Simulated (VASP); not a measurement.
# ZnCu2 (P-3m1) in VASP: notebook

The runs below take ZnCu2 through single point, relaxation of cell and atoms, with PBEsol.

Program: VASP 6.6.1. These are calculated values, not measurements. Logs are shortened: lines on timing, memory, paths and dates and some standing lists are left out, and cuts for length are marked.

### 1 The structure

It takes space group P-3m1 (No. 164, trigonal). Conventional cell: a = 2.583 Å, b = 2.583 Å, c = 6.232 Å, α = 90.00°, β = 90.00°, γ = 120.00°. Zn (site symmetry -3m) is surrounded by 6 Cu at 2.58 Å and 6 Zn at 2.58 Å. Cu (site symmetry 3m) has 9 Cu at 2.52 to 2.58 Å and 3 Zn at 2.58 Å as nearest neighbours.

The cell comes from a database or a generator and needn't be the stable form of this composition.

### 2 Single point, PBEsol

The input, INCAR:

```
  PREC = Accurate
  ENCUT = 520
  EDIFF = 1E-7
  ISMEAR = 0
  SIGMA = 0.1
  LREAL = False
  LASPH = True
  NELM = 100
  ALGO = Normal
  ISIF = 2
  LWAVE = False
  LCHARG = False
  GGA = PS
  NBANDS = 24
```

The input, KPOINTS:

```
Automatic mesh
0
Gamma
  18 18 8
```

The input, POSCAR:

```
ZnCu2
1.0
    2.5826679349      0.0000000000      0.0000000000
   -1.2913339675      2.2366560412      0.0000000000
    0.0000000000      0.0000000000      6.2321617384
Zn Cu
1 2
Direct
    0.0000000000      0.0000000000      0.0000000000
    0.3333333333      0.6666666667      0.6625611936
    0.6666666667      0.3333333333      0.3374388064
```

Potentials or basis: VASP PAW PBE potentials, release 64 (Zn, Cu).

Run with:

```console
$ cat potpaw_PBE.64/Zn/POTCAR potpaw_PBE.64/Cu/POTCAR > POTCAR
$ mpirun -np 1 vasp_std > vasp.out
```

OUTCAR:

```text
PREC = Accurate
   ENCUT = 520
   EDIFF = 1E-7
   ISMEAR = 0
   LREAL = False
   LASPH = True
   NELM = 100
   ISIF = 2
   GGA = PS

 ion  position               nearest neighbor table
   1  0.000  0.000  0.000-   2 2.58   3 2.58   3 2.58   2 2.58   3 2.58   2 2.58
   2  0.333  0.667  0.663-   3 2.52   3 2.52   3 2.52   1 2.58   1 2.58   1 2.58
   3  0.667  0.333  0.337-   2 2.52   2 2.52   2 2.52   1 2.58   1 2.58   1 2.58

  LATTYP: Found a hexagonal cell.
 ALAT       =     2.5826679349
 C/A-ratio  =     2.4130712486

  Lattice vectors:

 A1 = (   2.5826679349,   0.0000000000,   0.0000000000)
 A2 = (  -1.2913339675,   2.2366560412,   0.0000000000)
 A3 = (   0.0000000000,   0.0000000000,   6.2321617384)

Analysis of symmetry for initial positions (statically):
=====================================================================
 Subroutine PRICEL returns:
 Original cell was already a primitive cell.

 Routine SETGRP: Setting up the symmetry group for a
 hexagonal supercell.

 Subroutine GETGRP returns: Found 12 space group operations
 (whereof 12 operations were pure point group operations)
 out of a pool of 24 trial point group operations.

The static configuration has the point symmetry D_3d.

Analysis of symmetry for dynamics (positions and initial velocities):
=====================================================================
 Subroutine PRICEL returns:
 Original cell was already a primitive cell.

 Routine SETGRP: Setting up the symmetry group for a
 hexagonal supercell.

 Subroutine GETGRP returns: Found 12 space group operations
 (whereof 12 operations were pure point group operations)
 out of a pool of 24 trial point group operations.

The dynamic configuration has the point symmetry D_3d.

 Subroutine INISYM returns: Found 12 space group operations
 (whereof 12 operations are pure point group operations),
 and found     1 'primitive' translations

----------------------------------------------------------------------------------------

                                     Primitive cell

  volume of cell :      36.0003

  direct lattice vectors                    reciprocal lattice vectors
     2.582667935  0.000000000  0.000000000     0.387196506  0.223548007  0.000000000
    -1.291333967  2.236656041  0.000000000     0.000000000  0.447096014  0.000000000
     0.000000000  0.000000000  6.232161738     0.000000000  0.000000000  0.160457967

  length of vectors
     2.582667935  2.582667935  6.232161738     0.447096014  0.447096014  0.160457967

  position of ions in fractional coordinates (direct lattice)
     0.000000000  0.000000000  0.000000000
     0.333333333  0.666666667  0.662561194
     0.666666667  0.333333333  0.337438806

  ion indices of the primitive-cell ions
   primitive index   ion index
                 1           1
                 2           2
                 3           3

----------------------------------------------------------------------------------------

 KPOINTS: Automatic mesh

Automatic generation of k-mesh.
 Grid dimensions read from file:
 generate k-points for:   18   18    8

 Generating k-lattice:

  Cartesian coordinates                     Fractional coordinates (reciprocal lattice)
     0.021510917  0.012419334  0.000000000     0.055555556  0.000000000  0.000000000
     0.000000000  0.024838667  0.000000000     0.000000000  0.055555556  0.000000000
     0.000000000  0.000000000  0.020057246     0.000000000  0.000000000  0.125000000

  Length of vectors
     0.024838667  0.024838667  0.020057246

  Shift w.r.t. Gamma in fractional coordinates (k-lattice)
     0.000000000  0.000000000  0.000000000

 Subroutine IBZKPT returns following result:
 ===========================================

 Found    266 irreducible k-points:

 Following reciprocal coordinates:
            Coordinates               Weight
  0.000000  0.000000  0.000000      1.000000
  0.055556 -0.000000  0.000000      6.000000
  0.111111 -0.000000  0.000000      6.000000
  0.166667 -0.000000  0.000000      6.000000
  0.222222 -0.000000  0.000000      6.000000
  0.277778 -0.000000  0.000000      6.000000
[... 16 lines left out ...]
  0.333333  0.111111  0.000000     12.000000
  0.388889  0.111111  0.000000     12.000000
 [... further k-points ...]
   k-points           NKPTS =    266   k-points in BZ     NKDIM =    266   number of bands    NBANDS=     24
   number of dos      NEDOS =    301   number of ions     NIONS =      3
   total plane-waves  NPLWV =  19200
   dimension x,y,z NGX =    20 NGY =   20 NGZ =   48
   dimension x,y,z NGXF=    40 NGYF=   40 NGZF=   96
   ions per type =               1   2
   NGX,Y,Z   is equivalent  to a cutoff of  12.87, 12.87, 12.80 a.u.
   NGXF,Y,Z  is equivalent  to a cutoff of  25.75, 25.75, 25.61 a.u.
 SYSTEM =  unknown system
   PREC   = accura    normal or accurate (medium, high low for compatibility)
   ISTART =      0    job   : 0-new  1-cont  2-samecut
   ICHARG =      2    charge: 1-file 2-atom 10-const
   ISPIN  =      1    spin polarized calculation?
   LNONCOLLINEAR =      F non collinear calculations
   LSORBIT =      F    spin-orbit coupling
   LASPH  =      T    aspherical Exc in radial PAW
   ENCUT  =  520.0 eV  38.22 Ry    6.18 a.u.   4.80  4.80 11.59*2*pi/ulx,y,z
   NELM   =    100;   NELMIN=  2; NELMDL= -5     # of ELM steps
   EDIFF  = 0.1E-06   stopping-criterion for ELM
   LREAL  =      F    real-space projection
   EDIFFG = 0.1E-05   stopping-criterion for IOM
   NSW    =      0    number of steps for IOM
   IBRION =     -1    ionic relax: 0-MD 1-quasi-New 2-CG
   NFREE  =      0    steps in history (QN), initial steepest desc. (CG)
   ISIF   =      2    stress and relaxation
   ISYM   =      2    0-nonsym 1-usesym 2-fastsym
   POTIM  = 0.5000    time-step for ionic-motion
   TEBEG  =    0.0;   TEEND  =   0.0 temperature during run
   PSTRESS=    0.0 pullay stress
   NELECT =      34.0000    total number of electrons
   NUPDOWN=      -1.0000    fix difference up-down
   EMIN   =  10.00;   EMAX   =-10.00  energy-range for DOS
   EFERMI =   0.00;   METHOD = LEGACY
   ISMEAR =     0;   SIGMA  =   0.10  broadening in eV -4-tet -1-fermi 0-gaus
   EFERMI_NEDOS =   21; number of points for ismear=-14 and -15
   IALGO  =     38    algorithm
   IMIX   =      4    mixing-type and parameters
     AMIX     =   0.40;   BMIX     =  1.00
     AMIX_MAG =   1.60;   BMIX_MAG =  1.00
  volume/ion in A,a.u.               =      12.00        80.98
  Fermi-wavevector in a.u.,A,eV,Ry     =   1.606198  3.035273 35.101272  2.579871
  Thomas-Fermi vector in A             =   2.702423
   LORBIT       =      0    0 simple, 1 ext, 2 COOP (PROOUT), +10 PAW based schemes
   GGA     = PS    functional components
   LHFCALC =     F    Hartree Fock is set to
   AEXX    =    0.0000 exact exchange contribution
   IVDW    =     0    specifies the selected vdW correction
   LEPSILON=     F    determine dielectric tensor
   LRPA    =     F    only Hartree local field effects (RPA)
 non-spin polarized calculation
 Gauss-broadening in eV      SIGMA  =   0.10
  energy-cutoff  :      520.00
  volume of cell :       36.00
 maximum number of plane-waves:       985
   NGX =  9   NGY =  9   NGZ = 23

 number of electron      34.0000015 magnetization

 Free energy of the ion-electron system (eV)
  ---------------------------------------------------
  ext. energy  EPLUGINS =         0.00000000
  ---------------------------------------------------
  free energy    TOTEN  =       -10.31439949 eV

  energy without entropy =      -10.31045220  energy(sigma->0) =      -10.31242584

 E-fermi :   6.4324     XC(G=0): -12.8849

 val. band max:        6.4323199615   @ k =   0.3889   0.2222   0.2500
 cond. band min:       6.4350905724   @ k =   0.4444   0.0556   0.2500
 fundamental gap:      0.0027706109
 Fermi energy:         6.4323791975

 k-point     1 :       0.0000    0.0000    0.0000
  band No.  band energies     occupation
      1      -4.2135      2.00000
      2      -2.1138      2.00000
      3      -1.3959      2.00000
      4      -1.3959      2.00000
      5      -0.8179      2.00000
      6      -0.8179      2.00000
[... 16 lines left out ...]
     23      26.9075      0.00000
     24      27.3200      0.00000

 k-point     2 :       0.0556   -0.0000    0.0000
  band No.  band energies     occupation
      1      -4.1157      2.00000
      2      -2.0729      2.00000
      3      -1.4113      2.00000
      4      -1.3708      2.00000
      5      -0.8981      2.00000
      6      -0.8230      2.00000
[... 16 lines left out ...]
     23      26.0970      0.00000
     24      27.3896      0.00000

 k-point     3 :       0.1111   -0.0000    0.0000
  band No.  band energies     occupation
      1      -3.8259      2.00000
      2      -1.9626      2.00000
      3      -1.4501      2.00000
      4      -1.2979      2.00000
      5      -1.0617      2.00000
      6      -0.8376      2.00000
[... 16 lines left out ...]
     23      24.9799      0.00000
     24      25.3067      0.00000

 k-point     4 :       0.1667   -0.0000    0.0000
  band No.  band energies     occupation
      1      -3.3592      2.00000
      2      -1.8232      2.00000
      3      -1.4820      2.00000
      4      -1.2386      2.00000
      5      -1.1843      2.00000
      6      -0.8599      2.00000
[... 16 lines left out ...]
     23      22.6397      0.00000
     24      22.9290      0.00000

 k-point     5 :       0.2222   -0.0000    0.0000
  band No.  band energies     occupation
      1      -2.7677      2.00000
      2      -1.7176      2.00000
      3      -1.4334      2.00000
      4      -1.3982      2.00000
      5      -1.0425      2.00000
      6      -0.8863      2.00000
[... 16 lines left out ...]
     23      20.4943      0.00000
     24      20.8625      0.00000

 k-point     6 :       0.2778   -0.0000    0.0000
  band No.  band energies     occupation
      1      -2.2823      2.00000
      2      -1.5571      2.00000
      3      -1.5457      2.00000
      4      -1.1809      2.00000
      5      -0.9263      2.00000
      6      -0.8754      2.00000
[... 16 lines left out ...]
     23      18.1886      0.00000
     24      19.7987      0.00000
[... 379 lines left out ...]
 k-point    21 :       0.2222    0.1111    0.0000
  band No.  band energies     occupation
      1      -2.0498      2.00000
      2      -1.5680      2.00000
      3      -1.5097      2.00000
      4      -1.4117      2.00000
      5      -0.9671      2.00000
      6      -0.5881      2.00000
[... 16 lines left out ...]
     23      18.1169      0.00000
     24      18.4125      0.00000

 k-point    22 :       0.2778    0.1111    0.0000
  band No.  band energies     occupation
      1      -2.0134      2.00000
      2      -1.6616      2.00000
      3      -1.3046      2.00000
      4      -1.1097      2.00000
      5      -1.0030      2.00000
      6      -0.0147      2.00000
[... 16 lines left out ...]
     23      17.0615      0.00000
     24      17.4220      0.00000

 k-point    23 :       0.3333    0.1111    0.0000
  band No.  band energies     occupation
      1      -2.0696      2.00000
      2      -1.7339      2.00000
      3      -1.2140      2.00000
      4      -1.0446      2.00000
      5      -0.8566      2.00000
      6       0.8181      2.00000
[... 16 lines left out ...]
     23      17.8279      0.00000
     24      18.4737      0.00000

 k-point    24 :       0.3889    0.1111    0.0000
  band No.  band energies     occupation
      1      -2.1155      2.00000
      2      -1.7783      2.00000
      3      -1.1608      2.00000
      4      -1.0653      2.00000
      5      -0.7345      2.00000
      6       1.4672      2.00000
[... 16 lines left out ...]
     23      18.5827      0.00000
     24      19.5351      0.00000

 [... further k-points ...]

------------------------ aborting loop because EDIFF is reached ----------------------------------------

  FORCE on cell =-STRESS in cart. coord.  units (eV):
  Direction    XX          YY          ZZ          XY          YZ          ZX
  --------------------------------------------------------------------------------------
  -------------------------------------------------------------------------------------
  Total        0.1508451      0.1508451      0.1785567     -0.0000000     -0.0000000      0.0000000
  in kB        6.7132892      6.7132892      7.9465808     -0.0000000     -0.0000000      0.0000000
  external PRESSURE =       7.1243864 kB  Pullay stress =       0.0000000 kB

 VOLUME and BASIS-vectors are now :
 -----------------------------------------------------------------------------
  energy-cutoff  :      520.00
  volume of cell :       36.00
      direct lattice vectors                 reciprocal lattice vectors
     2.582667935  0.000000000  0.000000000     0.387196506  0.223548007  0.000000000
    -1.291333967  2.236656041  0.000000000     0.000000000  0.447096014  0.000000000
     0.000000000  0.000000000  6.232161738     0.000000000  0.000000000  0.160457967

 POSITION                                       TOTAL-FORCE (eV/Angst)
 -----------------------------------------------------------------------------------
      0.00000      0.00000      0.00000        -0.000000      0.000000      0.000000
     -0.00000      1.49110      4.12919        -0.000000      0.000000     -0.013506
      1.29133      0.74555      2.10297         0.000000     -0.000000      0.013506
 -----------------------------------------------------------------------------------
    total drift:                                0.000000     -0.000000      0.000000

  FREE ENERGIE OF THE ION-ELECTRON SYSTEM (eV)
  ---------------------------------------------------
  free  energy   TOTEN  =       -10.3143994876 eV

  energy  without entropy=      -10.3104522020  energy(sigma->0) =      -10.31242584
```

It took 2.4 min on 1 thread of Intel Xeon 6975P-C, shared host; peak memory 0.32 GiB.

Results:

| Property | Result |
| --- | --- |
| Free energy | -10.3144 eV |
| Pressure | 0.7 GPa |
| Largest force | 0.014 eV/Å |
| Band gap on the k mesh | none (metal or under the smearing width) |

Forces on the atoms (eV/Å):
```
Zn   0.000  0.000  0.000
Cu   0.000  0.000 -0.014
Cu   0.000  0.000  0.014
```

Caveat: the PAW data sets were made with another functional, which shifts forces and pressure a little.

(Part 1 of 2 ends here.)
